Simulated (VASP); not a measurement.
# YCl (R-3m) in VASP: further runs

Runs on YCl. Level: PBEsol. Tasks: electric field gradients.

All numbers are computed with VASP 6.6.1; they aren't measurements. Logs are shortened: lines on timing, memory, paths and dates and some standing lists are left out, and cuts for length are marked.

### 1 The cell of the first run

It takes space group R-3m (No. 166, trigonal). The conventional cell has a = 3.790 Å, b = 3.790 Å, c = 27.525 Å, α = 90.00°, β = 90.00°, γ = 120.00°. Within 3.6 Å of Y (site symmetry 3m) lie 3 Cl at 2.77 Å and 3 Y at 3.52 Å. Cl (site symmetry 3m) has 3 Y at 2.77 Å and 9 Cl at 3.73 to 3.79 Å within 3.8 Å.

### 2 Electric field gradients, PBEsol (equal xx and yy strain of +1 %)

File INCAR:

```
SYSTEM = YCl
PREC = Accurate
ENCUT = 520
EDIFF = 1E-8
ISMEAR = -1
SIGMA = 0.02
LREAL = .FALSE.
LASPH = .TRUE.
NELM = 80
ALGO = Normal
ISIF = 2
LWAVE = .FALSE.
LCHARG = .FALSE.
GGA = PS
LEFG = .TRUE.
NBANDS = 26
```

File KPOINTS:

```
regular mesh
0
G
  8 8 8
  0 0 0
```

File POSCAR:

```
YCl
1.0
    1.8949121292      1.0940280279      9.1750000000
   -1.8949121292      1.0940280279      9.1750000000
    0.0000000000     -2.1880560557      9.1750000000
Y Cl
2 2
Direct
    0.2168300000      0.2168300000      0.2168300000
    0.7831700000      0.7831700000      0.7831700000
    0.3883000000      0.3883000000      0.3883000000
    0.6117000000      0.6117000000      0.6117000000
```

Potentials or basis: VASP PAW PBE potentials, release 64 (Y_sv, Cl).

Command:

```sh
$ cat potpaw_PBE.64/Y_sv/POTCAR potpaw_PBE.64/Cl/POTCAR > POTCAR
$ mpirun -np 1 vasp_std > vasp.out
```

OUTCAR:

```text
SYSTEM = YCl
   PREC = Accurate
   ENCUT = 520
   EDIFF = 1E-8
   ISMEAR = -1
   LREAL = .FALSE.
   LASPH = .TRUE.
   NELM = 80
   ISIF = 2
   GGA = PS

 ion  position               nearest neighbor table
   1  0.217  0.217  0.217-   4 2.77   4 2.77   4 2.77   2 3.52   2 3.52   2 3.52
   2  0.783  0.783  0.783-   3 2.77   3 2.77   3 2.77   1 3.52   1 3.52   1 3.52
   3  0.388  0.388  0.388-   2 2.77   2 2.77   2 2.77
   4  0.612  0.612  0.612-   1 2.77   1 2.77   1 2.77

  LATTYP: Found a trigonal (rhomboedric) cell.
 ALAT       =     9.4322963431
 COS(alpha) =     0.9192814646

  Lattice vectors:

 A1 = (   1.8949121292,   1.0940280279,   9.1750000000)
 A2 = (  -1.8949121292,   1.0940280279,   9.1750000000)
 A3 = (   0.0000000000,  -2.1880560557,   9.1750000000)

Analysis of symmetry for initial positions (statically):
=====================================================================
 Subroutine PRICEL returns:
 Original cell was already a primitive cell.

 Routine SETGRP: Setting up the symmetry group for a
 trigonal (rhombohedral) supercell.

 Subroutine GETGRP returns: Found 12 space group operations
 (whereof 12 operations were pure point group operations)
 out of a pool of 12 trial point group operations.

The static configuration has the point symmetry D_3d.

Analysis of symmetry for dynamics (positions and initial velocities):
=====================================================================
 Subroutine PRICEL returns:
 Original cell was already a primitive cell.

 Routine SETGRP: Setting up the symmetry group for a
 trigonal (rhombohedral) supercell.

 Subroutine GETGRP returns: Found 12 space group operations
 (whereof 12 operations were pure point group operations)
 out of a pool of 12 trial point group operations.

The dynamic configuration has the point symmetry D_3d.

 Subroutine INISYM returns: Found 12 space group operations
 (whereof 12 operations are pure point group operations),
 and found     1 'primitive' translations

----------------------------------------------------------------------------------------

                                     Primitive cell

  volume of cell :     114.1234

  direct lattice vectors                    reciprocal lattice vectors
     1.894912129  1.094028028  9.175000000     0.263864478  0.152342227  0.036330609
    -1.894912129  1.094028028  9.175000000    -0.263864478  0.152342227  0.036330609
     0.000000000 -2.188056056  9.175000000     0.000000000 -0.304684455  0.036330609

  length of vectors
     9.432296343  9.432296343  9.432296343     0.306842843  0.306842843  0.306842843

  position of ions in fractional coordinates (direct lattice)
     0.216830000  0.216830000  0.216830000
     0.783170000  0.783170000  0.783170000
     0.388300000  0.388300000  0.388300000
     0.611700000  0.611700000  0.611700000

  ion indices of the primitive-cell ions
   primitive index   ion index
                 1           1
                 2           2
                 3           3
                 4           4

----------------------------------------------------------------------------------------

 KPOINTS: regular mesh

Automatic generation of k-mesh.
 Grid dimensions read from file:
 generate k-points for:    8    8    8

 Generating k-lattice:

  Cartesian coordinates                     Fractional coordinates (reciprocal lattice)
     0.032983060  0.019042778  0.004541326     0.125000000  0.000000000  0.000000000
    -0.032983060  0.019042778  0.004541326     0.000000000  0.125000000  0.000000000
     0.000000000 -0.038085557  0.004541326     0.000000000  0.000000000  0.125000000

  Length of vectors
     0.038355355  0.038355355  0.038355355

[... 36 lines left out ...]
   number of dos      NEDOS =    301   number of ions     NIONS =      4
   total plane-waves  NPLWV = 343000
   dimension x,y,z NGX =    70 NGY =   70 NGZ =   70
   dimension x,y,z NGXF=   140 NGYF=  140 NGZF=  140
   ions per type =               2   2
   NGX,Y,Z   is equivalent  to a cutoff of  12.34, 12.34, 12.34 a.u.
   NGXF,Y,Z  is equivalent  to a cutoff of  24.68, 24.68, 24.68 a.u.
 SYSTEM =  YCl
   PREC   = accura    normal or accurate (medium, high low for compatibility)
   ISTART =      0    job   : 0-new  1-cont  2-samecut
   ICHARG =      2    charge: 1-file 2-atom 10-const
   ISPIN  =      1    spin polarized calculation?
   LNONCOLLINEAR =      F non collinear calculations
   LSORBIT =      F    spin-orbit coupling
   LASPH  =      T    aspherical Exc in radial PAW
   ENCUT  =  520.0 eV  38.22 Ry    6.18 a.u.  17.54 17.54 17.54*2*pi/ulx,y,z
   NELM   =     80;   NELMIN=  2; NELMDL= -5     # of ELM steps
   EDIFF  = 0.1E-07   stopping-criterion for ELM
   LREAL  =      F    real-space projection
   EDIFFG = 0.1E-06   stopping-criterion for IOM
   NSW    =      0    number of steps for IOM
   IBRION =     -1    ionic relax: 0-MD 1-quasi-New 2-CG
   NFREE  =      0    steps in history (QN), initial steepest desc. (CG)
   ISIF   =      2    stress and relaxation
   ISYM   =      2    0-nonsym 1-usesym 2-fastsym
   POTIM  = 0.5000    time-step for ionic-motion
   TEBEG  =    0.0;   TEEND  =   0.0 temperature during run
   PSTRESS=    0.0 pullay stress
   NELECT =      36.0000    total number of electrons
   NUPDOWN=      -1.0000    fix difference up-down
   EMIN   =  10.00;   EMAX   =-10.00  energy-range for DOS
   EFERMI =   0.00;   METHOD = LEGACY
   ISMEAR =    -1;   SIGMA  =   0.02  broadening in eV -4-tet -1-fermi 0-gaus
   EFERMI_NEDOS =   21; number of points for ismear=-14 and -15
   IALGO  =     38    algorithm
   IMIX   =      4    mixing-type and parameters
     AMIX     =   0.40;   BMIX     =  1.00
     AMIX_MAG =   1.60;   BMIX_MAG =  1.00
  volume/ion in A,a.u.               =      28.53       192.54
  Fermi-wavevector in a.u.,A,eV,Ry     =   1.114425  2.105957 16.897651  1.241942
  Thomas-Fermi vector in A             =   2.251019
   LORBIT       =      0    0 simple, 1 ext, 2 COOP (PROOUT), +10 PAW based schemes
   GGA     = PS    functional components
   LHFCALC =     F    Hartree Fock is set to
   AEXX    =    0.0000 exact exchange contribution
   IVDW    =     0    specifies the selected vdW correction
   LEPSILON=     F    determine dielectric tensor
   LRPA    =     F    only Hartree local field effects (RPA)
 non-spin polarized calculation
  energy-cutoff  :      520.00
  volume of cell :      114.12
 maximum number of plane-waves:      3094
   NGX = 35   NGY = 35   NGZ = 35

 number of electron      35.9999998 magnetization

 Free energy of the ion-electron system (eV)
  ---------------------------------------------------
  ext. energy  EPLUGINS =         0.00000000
  ---------------------------------------------------
  free energy    TOTEN  =       -23.48490793 eV

  energy without entropy =      -23.46306156  energy(sigma->0) =      -23.47398475

 E-fermi :   3.0774     XC(G=0):  -9.0579

 val. band max:        3.0762728124   @ k =   0.5000   0.5000   0.2500
 cond. band min:       3.0785793933   @ k =   0.5000   0.2500  -0.0000
 fundamental gap:      0.0023065810
 Fermi energy:         3.0774062035

 k-point     1 :       0.0000    0.0000    0.0000
  band No.  band energies     occupation
      1     -39.7242      2.00000
      2     -39.6859      2.00000
      3     -19.9193      2.00000
      4     -19.6392      2.00000
      5     -19.6218      2.00000
      6     -19.6218      2.00000
[... 685 lines left out ...]
     25       6.5846      0.00000
     26       6.6827      0.00000

 [... further k-points ...]

------------------------ aborting loop because EDIFF is reached ----------------------------------------

  FORCE on cell =-STRESS in cart. coord.  units (eV):
  Direction    XX          YY          ZZ          XY          YZ          ZX
  --------------------------------------------------------------------------------------
  -------------------------------------------------------------------------------------
  Total       -1.7050427     -1.7050427      0.1170557     -0.0000000      0.0000000      0.0000000
  in kB      -23.9370704    -23.9370704      1.6433426     -0.0000000      0.0000000      0.0000000
  external PRESSURE =     -15.4102660 kB  Pullay stress =       0.0000000 kB

 VOLUME and BASIS-vectors are now :
 -----------------------------------------------------------------------------
  energy-cutoff  :      520.00
  volume of cell :      114.12
      direct lattice vectors                 reciprocal lattice vectors
     1.894912129  1.094028028  9.175000000     0.263864478  0.152342227  0.036330609
    -1.894912129  1.094028028  9.175000000    -0.263864478  0.152342227  0.036330609
     0.000000000 -2.188056056  9.175000000     0.000000000 -0.304684455  0.036330609

 POSITION                                       TOTAL-FORCE (eV/Angst)
 -----------------------------------------------------------------------------------
      0.00000      0.00000      5.96825         0.000000      0.000000      0.216833
      0.00000      0.00000     21.55675         0.000000     -0.000000     -0.216833
      0.00000      0.00000     10.68796         0.000000      0.000000      0.120518
      0.00000      0.00000     16.83704         0.000000     -0.000000     -0.120518
 -----------------------------------------------------------------------------------
    total drift:                               -0.000000      0.000000     -0.000000

  FREE ENERGIE OF THE ION-ELECTRON SYSTEM (eV)
  ---------------------------------------------------
  free  energy   TOTEN  =       -23.4849079326 eV

  energy  without entropy=      -23.4630615600  energy(sigma->0) =      -23.47398475

 Electric field gradients (V/A^2)
---------------------------------------------------------------------
 ion       V_xx      V_yy      V_zz      V_xy      V_xz      V_yz
---------------------------------------------------------------------
   1      15.072    15.072   -30.144    -0.000    -0.000    -0.000
   2      15.072    15.072   -30.144    -0.000     0.000    -0.000
   3       2.798     2.798    -5.597     0.000    -0.000    -0.000
   4       2.798     2.798    -5.597    -0.000    -0.000    -0.000
---------------------------------------------------------------------

 Electric field gradients after diagonalization (V/A^2)
 (convention: |V_zz| > |V_xx| > |V_yy|)
----------------------------------------------------------------------
 ion       V_xx      V_yy      V_zz     asymmetry (V_yy - V_xx)/ V_zz
----------------------------------------------------------------------
   1      15.072    15.072   -30.144       0.000
   2      15.072    15.072   -30.144       0.000
   3       2.798     2.798    -5.597       0.000
   4       2.798     2.798    -5.597       0.000
----------------------------------------------------------------------

           NMR quadrupolar parameters

 Cq : quadrupolar parameter    Cq=e*Q*V_zz/h
 eta: asymmetry parameters     (V_yy - V_xx)/ V_zz
 Q  : nuclear electric quadrupole moment in mb (millibarn)
----------------------------------------------------------------------
 ion       Cq(MHz)       eta       Q (mb)
----------------------------------------------------------------------
   1      -0.073       0.000       1.000
   2      -0.073       0.000       1.000
   3      -0.014       0.000       1.000
   4      -0.014       0.000       1.000
----------------------------------------------------------------------
```

It took 49 min on 1 thread of AMD EPYC, shared host; peak memory 0.78 GiB.

Results:

- Free energy: -23.4849 eV
- Pressure: -1.5 GPa
- Largest force: 0.217 eV/Å
- Band gap on the k mesh: zero (bands 18 and 19 overlap by 0.16 eV)
- Largest electric field gradient by atom: Y -30.1; Cl -5.6 V/Å²

Forces on the atoms (eV/Å):
```
Y    0.000  0.000  0.217
Y    0.000  0.000 -0.217
Cl   0.000  0.000  0.121
Cl   0.000  0.000 -0.121
```

Levels at points of the mesh, in eV from the Fermi level:
| k point | band 14 | band 15 | band 16 | band 17 | band 18 | band 19 | band 20 | band 21 | band 22 | band 23 |
| --- | --- | --- | --- | --- | --- | --- | --- | --- | --- | --- |
| (0.00, 0.00, 0.00) | -4.29 | -4.17 | -4.17 | -2.04 | 0.08 | 1.70 | 1.70 | 2.04 | 2.25 | 2.25 |
| (0.50, 0.00, 0.00) | -4.61 | -4.58 | -4.42 | -0.47 | -0.27 | -0.02 | 1.12 | 2.42 | 3.93 | 4.37 |
| (0.50, 0.50, 0.00) | -4.62 | -4.61 | -4.40 | -0.59 | -0.16 | -0.07 | 1.24 | 2.37 | 4.35 | 4.38 |
| (0.50, 0.50, 0.50) | -4.26 | -4.20 | -4.20 | -1.65 | -0.21 | 1.67 | 1.67 | 1.91 | 2.31 | 2.31 |

Electric field gradients, principal values (V/Å²):
| atom | least | middle | greatest (by size) |
| --- | --- | --- | --- |
| 1 Y | 15.072 | 15.072 | -30.144 |
| 2 Y | 15.072 | 15.072 | -30.144 |
| 3 Cl | 2.798 | 2.798 | -5.597 |
| 4 Cl | 2.798 | 2.798 | -5.597 |

Caveat: the cell differs from its parent crystal (equal xx and yy strain of +1 %); without QUAD_EFG the Cq values of the log hold for a quadrupole moment of 1 mb, not for the nuclei; the PAW data sets were made with another functional, which shifts forces and pressure a little.

### 3 Electric field gradients, PBEsol (29.65 Å³/atom)

This run uses another cell than the first one, of 29.65 Å³/atom.

File INCAR:

```
  PREC = Accurate
  ENCUT = 520
  EDIFF = 1E-8
  ISMEAR = -1
  SIGMA = 0.02
  LREAL = F
  LASPH = T
  NELM = 100
  ALGO = Normal
  ISIF = 2
  LWAVE = F
  LCHARG = F
  GGA = PS
  LEFG = T
  NBANDS = 26
```

File KPOINTS:

```
regular mesh
0
Gamma
  8 8 8
```

File POSCAR:

```
YCl
1.0
    1.9129472320      1.1044405993      9.3549476457
   -1.9129472320      1.1044405993      9.3549476457
    0.0000000000     -2.2088811986      9.3549476457
Y Cl
2 2
Direct
    0.2168300000      0.2168300000      0.2168300000
    0.7831700000      0.7831700000      0.7831700000
    0.3883000000      0.3883000000      0.3883000000
    0.6117000000      0.6117000000      0.6117000000
```

Potentials or basis: VASP PAW PBE potentials, release 64 (Y_sv, Cl).

Command:

```sh
$ cat potpaw_PBE.64/Y_sv/POTCAR potpaw_PBE.64/Cl/POTCAR > POTCAR
$ mpirun -np 1 vasp_std > vasp.out
```

OUTCAR:

```text
PREC = Accurate
   ENCUT = 520
   EDIFF = 1E-8
   ISMEAR = -1
   LREAL = F
   LASPH = T
   NELM = 100
   ISIF = 2
   GGA = PS

 ion  position               nearest neighbor table
   1  0.217  0.217  0.217-   4 2.80   4 2.80   4 2.80   2 3.58   2 3.58   2 3.58
   2  0.783  0.783  0.783-   3 2.80   3 2.80   3 2.80   1 3.58   1 3.58   1 3.58
   3  0.388  0.388  0.388-   2 2.80   2 2.80   2 2.80
   4  0.612  0.612  0.612-   1 2.80   1 2.80   1 2.80

  LATTYP: Found a trigonal (rhomboedric) cell.
 ALAT       =     9.6121902605
 COS(alpha) =     0.9207879488

  Lattice vectors:
[... 923 lines left out ...]
 ion       V_xx      V_yy      V_zz      V_xy      V_xz      V_yz
---------------------------------------------------------------------
   1      15.010    15.010   -30.020     0.000     0.000     0.000
   2      15.010    15.010   -30.020     0.000     0.000     0.000
   3       2.163     2.163    -4.325    -0.000    -0.000     0.000
   4       2.163     2.163    -4.325     0.000     0.000     0.000
---------------------------------------------------------------------

 Electric field gradients after diagonalization (V/A^2)
 (convention: |V_zz| > |V_xx| > |V_yy|)
----------------------------------------------------------------------
 ion       V_xx      V_yy      V_zz     asymmetry (V_yy - V_xx)/ V_zz
----------------------------------------------------------------------
   1      15.010    15.010   -30.020       0.000
   2      15.010    15.010   -30.020       0.000
   3       2.163     2.163    -4.325       0.000
   4       2.163     2.163    -4.325       0.000
----------------------------------------------------------------------

           NMR quadrupolar parameters

 Cq : quadrupolar parameter    Cq=e*Q*V_zz/h
 eta: asymmetry parameters     (V_yy - V_xx)/ V_zz
 Q  : nuclear electric quadrupole moment in mb (millibarn)
----------------------------------------------------------------------
 ion       Cq(MHz)       eta       Q (mb)
----------------------------------------------------------------------
   1      -0.073       0.000       1.000
   2      -0.073       0.000       1.000
   3      -0.010       0.000       1.000
   4      -0.010       0.000       1.000
----------------------------------------------------------------------
```

OSZICAR:

```text
N       E                     dE             d eps       ncg     rms          rms(c)
DAV:   1     0.212849908711E+03    0.21285E+03   -0.17518E+04  3404   0.128E+03
DAV:   2    -0.364773103979E+01   -0.21650E+03   -0.20944E+03  4086   0.294E+02
DAV:   3    -0.233275258973E+02   -0.19680E+02   -0.19494E+02  5536   0.675E+01
[... 10 lines left out ...]
DAV:  14    -0.234315526807E+02   -0.17565E-05   -0.28279E-06  4440   0.828E-03    0.766E-03
DAV:  15    -0.234315529738E+02   -0.29309E-06   -0.12546E-06  4182   0.559E-03    0.120E-03
DAV:  16    -0.234315530871E+02   -0.11329E-06   -0.58302E-08  4194   0.127E-03    0.134E-03
DAV:  17    -0.234315531067E+02   -0.19654E-07   -0.11991E-08  3638   0.552E-04    0.122E-04
DAV:  18    -0.234315530887E+02    0.17984E-07   -0.17818E-09  2638   0.213E-04    0.858E-05
DAV:  19    -0.234315530933E+02   -0.45657E-08   -0.51017E-10  2302   0.106E-04
   1 F= -.23431553E+02 E0= -.23420677E+02  d E =-.217523E-01
```

stdout:

```text
POSCAR found type information on POSCAR Y Cl
 POSCAR found :  2 types and       4 ions
 scaLAPACK will be used
 -----------------------------------------------------------------------------
|                                                                             |
|                                                                             |
|     You enforced a specific xc type in the INCAR file but a different       |
|     I HOPE YOU KNOW WHAT YOU ARE DOING!                                     |
|                                                                             |
 -----------------------------------------------------------------------------

 LDA part: xc-table for (Slater+PW92), standard interpolation
 POSCAR, INCAR and KPOINTS ok, starting setup
 FFT: planning ... GRIDC
 FFT: planning ... GRID_SOFT
 FFT: planning ... GRID
 WAVECAR not read
 entering main loop
ion   1

ion   2

ion   3

ion   4
```

Run time: 18 min. Hardware: 1 thread of Intel Xeon Platinum 8488C (Sapphire Rapids), shared host; peak memory 0.85 GiB.

Results:

```yaml
Free_energy: -23.4316 eV
Pressure: -3.1 GPa
Largest_force: 0.343 eV/Å
Band_gap_on_the_k_mesh: zero (bands 18 and 19 overlap by 0.11 eV)
Largest_electric_field_gradient_by_atom: Y -30.0; Cl -4.3 V/Å²
```

Forces in eV/Å, atoms in the order of the input:
```
Y    0.000  0.000  0.239
Y    0.000  0.000 -0.239
Cl   0.000  0.000  0.343
Cl   0.000  0.000 -0.343
```

Electric field gradients, principal values (V/Å²):
```tsv
atom	least	middle	greatest (by size)
1 Y	15.010	15.010	-30.020
2 Y	15.010	15.010	-30.020
3 Cl	2.163	2.163	-4.325
4 Cl	2.163	2.163	-4.325
```

Caveat: the cell stands under tension; without QUAD_EFG the Cq values of the log hold for a quadrupole moment of 1 mb, not for the nuclei; the PAW data sets were made with another functional, which shifts forces and pressure a little.

(Continued in part 2 of 2.)
